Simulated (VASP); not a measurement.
# SrTiO3 (Tausonite) (Pm-3m) in VASP: single point with PBEsol

Aim: the single point of SrTiO3 (Tausonite) with PBEsol.

Everything below comes from runs of VASP 6.6.1. Logs are shortened: lines on timing, memory, paths and dates and some standing lists are left out, and cuts for length are marked.

## Step 1: The crystal as given

The structure is cubic, space group Pm-3m (No. 221). Conventional cell: a = 3.891 Å, b = 3.891 Å, c = 3.891 Å, α = 90.00°, β = 90.00°, γ = 90.00°. Sr (site symmetry m-3m) is surrounded by 12 O at 2.75 Å. Ti (site symmetry m-3m) is surrounded by 6 O at 1.95 Å. Around O (site symmetry 4/mmm) lie 2 Ti at 1.95 Å.

## Step 2: Single point, PBEsol

INCAR reads:

```
SYSTEM = SrTiO3
PREC = Accurate
ENCUT = 520
EDIFF = 1E-6
ISMEAR = -1
SIGMA = 0.03
LREAL = .FALSE.
LASPH = .TRUE.
NELM = 60
ALGO = Normal
ISIF = 2
LWAVE = .FALSE.
LCHARG = .FALSE.
GGA = PS
NBANDS = 28
```

KPOINTS reads:

```
regular mesh
0
G
  10 10 10
  0 0 0
```

POSCAR reads:

```
SrTiO3
1.0
    3.8911183269      0.0000000000      0.0000000000
    0.0000000000      3.8911183269      0.0000000000
    0.0000000000      0.0000000000      3.8911183269
Sr Ti O
1 1 3
Direct
    0.5000000000      0.5000000000      0.5000000000
    0.0000000000      0.0000000000      0.0000000000
    0.5000000000      0.0000000000      0.0000000000
    0.0000000000      0.5000000000      0.0000000000
    0.0000000000      0.0000000000      0.5000000000
```

Potentials or basis: VASP PAW PBE potentials, release 64 (Sr_sv, Ti_sv, O).

Started as:

```sh
$ cat potpaw_PBE.64/Sr_sv/POTCAR potpaw_PBE.64/Ti_sv/POTCAR potpaw_PBE.64/O/POTCAR > POTCAR
$ mpirun -np 1 vasp_std > vasp.out
```

OUTCAR:

```text
SYSTEM = SrTiO3
   PREC = Accurate
   ENCUT = 520
   EDIFF = 1E-6
   ISMEAR = -1
   LREAL = .FALSE.
   LASPH = .TRUE.
   NELM = 60
   ISIF = 2
   GGA = PS

 ion  position               nearest neighbor table
   1  0.500  0.500  0.500-   3 2.75   4 2.75   5 2.75   3 2.75   4 2.75   3 2.75   5 2.75   3 2.75
                             4 2.75   5 2.75   4 2.75   5 2.75   2 3.37   2 3.37   2 3.37   2 3.37
   2  0.000  0.000  0.000-   3 1.95   4 1.95   5 1.95   5 1.95   4 1.95   3 1.95   1 3.37   1 3.37
                             1 3.37   1 3.37   1 3.37   1 3.37   1 3.37   1 3.37
   3  0.500  0.000  0.000-   2 1.95   2 1.95   1 2.75   1 2.75   1 2.75   1 2.75
   4  0.000  0.500  0.000-   2 1.95   2 1.95   1 2.75   1 2.75   1 2.75   1 2.75
   5  0.000  0.000  0.500-   2 1.95   2 1.95   1 2.75   1 2.75   1 2.75   1 2.75

  LATTYP: Found a simple cubic cell.
 ALAT       =     3.8911183269

  Lattice vectors:

 A1 = (   3.8911183269,   0.0000000000,   0.0000000000)
 A2 = (   0.0000000000,   3.8911183269,   0.0000000000)
 A3 = (   0.0000000000,   0.0000000000,   3.8911183269)

Analysis of symmetry for initial positions (statically):
=====================================================================
 Subroutine PRICEL returns:
 Original cell was already a primitive cell.

 Routine SETGRP: Setting up the symmetry group for a
 simple cubic supercell.

 Subroutine GETGRP returns: Found 48 space group operations
 (whereof 48 operations were pure point group operations)
 out of a pool of 48 trial point group operations.

The static configuration has the point symmetry O_h .

Analysis of symmetry for dynamics (positions and initial velocities):
=====================================================================
 Subroutine PRICEL returns:
 Original cell was already a primitive cell.

 Routine SETGRP: Setting up the symmetry group for a
 simple cubic supercell.

 Subroutine GETGRP returns: Found 48 space group operations
 (whereof 48 operations were pure point group operations)
 out of a pool of 48 trial point group operations.

The dynamic configuration has the point symmetry O_h .

 Subroutine INISYM returns: Found 48 space group operations
 (whereof 48 operations are pure point group operations),
 and found     1 'primitive' translations

----------------------------------------------------------------------------------------

                                     Primitive cell

  volume of cell :      58.9147

  direct lattice vectors                    reciprocal lattice vectors
     3.891118327  0.000000000  0.000000000     0.256995526  0.000000000  0.000000000
     0.000000000  3.891118327  0.000000000     0.000000000  0.256995526  0.000000000
     0.000000000  0.000000000  3.891118327     0.000000000  0.000000000  0.256995526

  length of vectors
     3.891118327  3.891118327  3.891118327     0.256995526  0.256995526  0.256995526

  position of ions in fractional coordinates (direct lattice)
     0.500000000  0.500000000  0.500000000
     0.000000000  0.000000000  0.000000000
     0.500000000  0.000000000  0.000000000
     0.000000000  0.500000000  0.000000000
     0.000000000  0.000000000  0.500000000

  ion indices of the primitive-cell ions
   primitive index   ion index
                 1           1
                 2           2
                 3           3
                 4           4
                 5           5

----------------------------------------------------------------------------------------

 KPOINTS: regular mesh

Automatic generation of k-mesh.
 Grid dimensions read from file:
 generate k-points for:   10   10   10

 Generating k-lattice:

  Cartesian coordinates                     Fractional coordinates (reciprocal lattice)
     0.025699553  0.000000000  0.000000000     0.100000000  0.000000000  0.000000000
     0.000000000  0.025699553  0.000000000     0.000000000  0.100000000  0.000000000
     0.000000000  0.000000000  0.025699553     0.000000000  0.000000000  0.100000000

  Length of vectors
     0.025699553  0.025699553  0.025699553

  Shift w.r.t. Gamma in fractional coordinates (k-lattice)
     0.000000000  0.000000000  0.000000000

 Subroutine IBZKPT returns following result:
 ===========================================

 Found     56 irreducible k-points:

 Following reciprocal coordinates:
            Coordinates               Weight
  0.000000  0.000000  0.000000      1.000000
  0.100000  0.000000  0.000000      6.000000
  0.200000  0.000000  0.000000      6.000000
  0.300000  0.000000  0.000000      6.000000
  0.400000  0.000000  0.000000      6.000000
  0.500000  0.000000  0.000000      3.000000
[... 16 lines left out ...]
  0.200000  0.100000  0.100000     24.000000
  0.300000  0.100000  0.100000     24.000000
 [... further k-points ...]
   k-points           NKPTS =     56   k-points in BZ     NKDIM =     56   number of bands    NBANDS=     28
   number of dos      NEDOS =    301   number of ions     NIONS =      5
   total plane-waves  NPLWV =  27000
   dimension x,y,z NGX =    30 NGY =   30 NGZ =   30
   dimension x,y,z NGXF=    60 NGYF=   60 NGZF=   60
   ions per type =               1   1   3
   NGX,Y,Z   is equivalent  to a cutoff of  12.82, 12.82, 12.82 a.u.
   NGXF,Y,Z  is equivalent  to a cutoff of  25.63, 25.63, 25.63 a.u.
 SYSTEM =  SrTiO3
   PREC   = accura    normal or accurate (medium, high low for compatibility)
   ISTART =      0    job   : 0-new  1-cont  2-samecut
   ICHARG =      2    charge: 1-file 2-atom 10-const
   ISPIN  =      1    spin polarized calculation?
   LNONCOLLINEAR =      F non collinear calculations
   LSORBIT =      F    spin-orbit coupling
   LASPH  =      T    aspherical Exc in radial PAW
   ENCUT  =  520.0 eV  38.22 Ry    6.18 a.u.   7.23  7.23  7.23*2*pi/ulx,y,z
   NELM   =     60;   NELMIN=  2; NELMDL= -5     # of ELM steps
   EDIFF  = 0.1E-05   stopping-criterion for ELM
   LREAL  =      F    real-space projection
   EDIFFG = 0.1E-04   stopping-criterion for IOM
   NSW    =      0    number of steps for IOM
   IBRION =     -1    ionic relax: 0-MD 1-quasi-New 2-CG
   NFREE  =      0    steps in history (QN), initial steepest desc. (CG)
   ISIF   =      2    stress and relaxation
   ISYM   =      2    0-nonsym 1-usesym 2-fastsym
   POTIM  = 0.5000    time-step for ionic-motion
   TEBEG  =    0.0;   TEEND  =   0.0 temperature during run
   PSTRESS=    0.0 pullay stress
   NELECT =      40.0000    total number of electrons
   NUPDOWN=      -1.0000    fix difference up-down
   EMIN   =  10.00;   EMAX   =-10.00  energy-range for DOS
   EFERMI =   0.00;   METHOD = LEGACY
   ISMEAR =    -1;   SIGMA  =   0.03  broadening in eV -4-tet -1-fermi 0-gaus
   EFERMI_NEDOS =   21; number of points for ismear=-14 and -15
   IALGO  =     38    algorithm
   IMIX   =      4    mixing-type and parameters
     AMIX     =   0.40;   BMIX     =  1.00
     AMIX_MAG =   1.60;   BMIX_MAG =  1.00
  volume/ion in A,a.u.               =      11.78        79.52
  Fermi-wavevector in a.u.,A,eV,Ry     =   1.438866  2.719063 28.168628  2.070336
  Thomas-Fermi vector in A             =   2.557785
   LORBIT       =      0    0 simple, 1 ext, 2 COOP (PROOUT), +10 PAW based schemes
   GGA     = PS    functional components
   LHFCALC =     F    Hartree Fock is set to
   AEXX    =    0.0000 exact exchange contribution
   IVDW    =     0    specifies the selected vdW correction
   LEPSILON=     F    determine dielectric tensor
   LRPA    =     F    only Hartree local field effects (RPA)
 non-spin polarized calculation
  energy-cutoff  :      520.00
  volume of cell :       58.91
 maximum number of plane-waves:      1622
 NGX is ok and might be reduce to    30
   NGX = 15   NGY = 15   NGZ = 15

 number of electron      40.0000013 magnetization

 Free energy of the ion-electron system (eV)
  ---------------------------------------------------
  ext. energy  EPLUGINS =         0.00000000
  ---------------------------------------------------
  free energy    TOTEN  =       -42.01574662 eV

  energy without entropy =      -42.01574662  energy(sigma->0) =      -42.01574662

 E-fermi :   4.7291     XC(G=0): -11.5968

 val. band max:        4.1139556395   @ k =   0.5000   0.5000   0.5000
 cond. band min:       5.9334350266   @ k =   0.0000   0.0000   0.0000
 fundamental gap:      1.8194793872
 Fermi energy:         4.7290960969

 k-point     1 :       0.0000    0.0000    0.0000
  band No.  band energies     occupation
      1     -52.0429      2.00000
      2     -28.4997      2.00000
      3     -28.4122      2.00000
      4     -28.4122      2.00000
      5     -28.4122      2.00000
      6     -13.2851      2.00000
[... 20 lines left out ...]
     27       9.4020      0.00000
     28      10.2271      0.00000

 k-point     2 :       0.1000    0.0000    0.0000
  band No.  band energies     occupation
      1     -52.0428      2.00000
      2     -28.5128      2.00000
      3     -28.4119      2.00000
      4     -28.4119      2.00000
      5     -28.4040      2.00000
      6     -13.2877      2.00000
[... 20 lines left out ...]
     27       9.5892      0.00000
     28      10.4726      0.00000

 k-point     3 :       0.2000    0.0000    0.0000
  band No.  band energies     occupation
      1     -52.0423      2.00000
      2     -28.5416      2.00000
      3     -28.4111      2.00000
      4     -28.4111      2.00000
      5     -28.3879      2.00000
      6     -13.3228      2.00000
[... 20 lines left out ...]
     27      10.0772      0.00000
     28      11.1632      0.00000

 k-point     4 :       0.3000    0.0000    0.0000
  band No.  band energies     occupation
      1     -52.0418      2.00000
      2     -28.5723      2.00000
      3     -28.4101      2.00000
      4     -28.4101      2.00000
      5     -28.3726      2.00000
      6     -13.4054      2.00000
[... 578 lines left out ...]
     27       9.9146      0.00000
     28      10.8459      0.00000

 k-point    23 :       0.2000    0.1000    0.1000
  band No.  band energies     occupation
      1     -52.0420      2.00000
      2     -28.5416      2.00000
      3     -28.4250      2.00000
      4     -28.4182      2.00000
      5     -28.3760      2.00000
      6     -13.2699      2.00000
[... 20 lines left out ...]
     27      10.3640      0.00000
     28      11.3357      0.00000

 k-point    24 :       0.3000    0.1000    0.1000
  band No.  band energies     occupation
      1     -52.0415      2.00000
      2     -28.5639      2.00000
      3     -28.4234      2.00000
      4     -28.4172      2.00000
      5     -28.3704      2.00000
      6     -13.3157      2.00000
[... 20 lines left out ...]
     27      10.9881      0.00000
     28      12.0608      0.00000

 [... further k-points ...]
[... 5 lines left out ...]
  --------------------------------------------------------------------------------------
  -------------------------------------------------------------------------------------
  Total        0.2468680      0.2468680      0.2468680      0.0000000      0.0000000     -0.0000000
  in kB        6.7135465      6.7135465      6.7135465      0.0000000      0.0000000     -0.0000000
  external PRESSURE =       6.7135465 kB  Pullay stress =       0.0000000 kB

 VOLUME and BASIS-vectors are now :
 -----------------------------------------------------------------------------
  energy-cutoff  :      520.00
  volume of cell :       58.91
      direct lattice vectors                 reciprocal lattice vectors
     3.891118327  0.000000000  0.000000000     0.256995526  0.000000000  0.000000000
     0.000000000  3.891118327  0.000000000     0.000000000  0.256995526  0.000000000
     0.000000000  0.000000000  3.891118327     0.000000000  0.000000000  0.256995526

 POSITION                                       TOTAL-FORCE (eV/Angst)
 -----------------------------------------------------------------------------------
      1.94556      1.94556      1.94556         0.000000      0.000000      0.000000
      0.00000      0.00000      0.00000         0.000000      0.000000      0.000000
      1.94556      0.00000      0.00000         0.000000      0.000000      0.000000
      0.00000      1.94556      0.00000         0.000000      0.000000      0.000000
      0.00000      0.00000      1.94556         0.000000      0.000000      0.000000
 -----------------------------------------------------------------------------------
    total drift:                                0.000000     -0.000000      0.000000

  FREE ENERGIE OF THE ION-ELECTRON SYSTEM (eV)
  ---------------------------------------------------
  free  energy   TOTEN  =       -42.0157466249 eV

  energy  without entropy=      -42.0157466249  energy(sigma->0) =      -42.01574662
```

Wall time 1.9 min (1 thread of Intel Xeon 6975P-C (Granite Rapids), shared host); peak memory 0.23 GiB.

Results:

* Free energy: -42.0157 eV
* Pressure: 0.7 GPa
* Band gap on the k mesh: 1.82 eV, indirect (least direct gap 2.17 eV)

Caveat: the PAW data sets were made with another functional, which shifts forces and pressure a little.
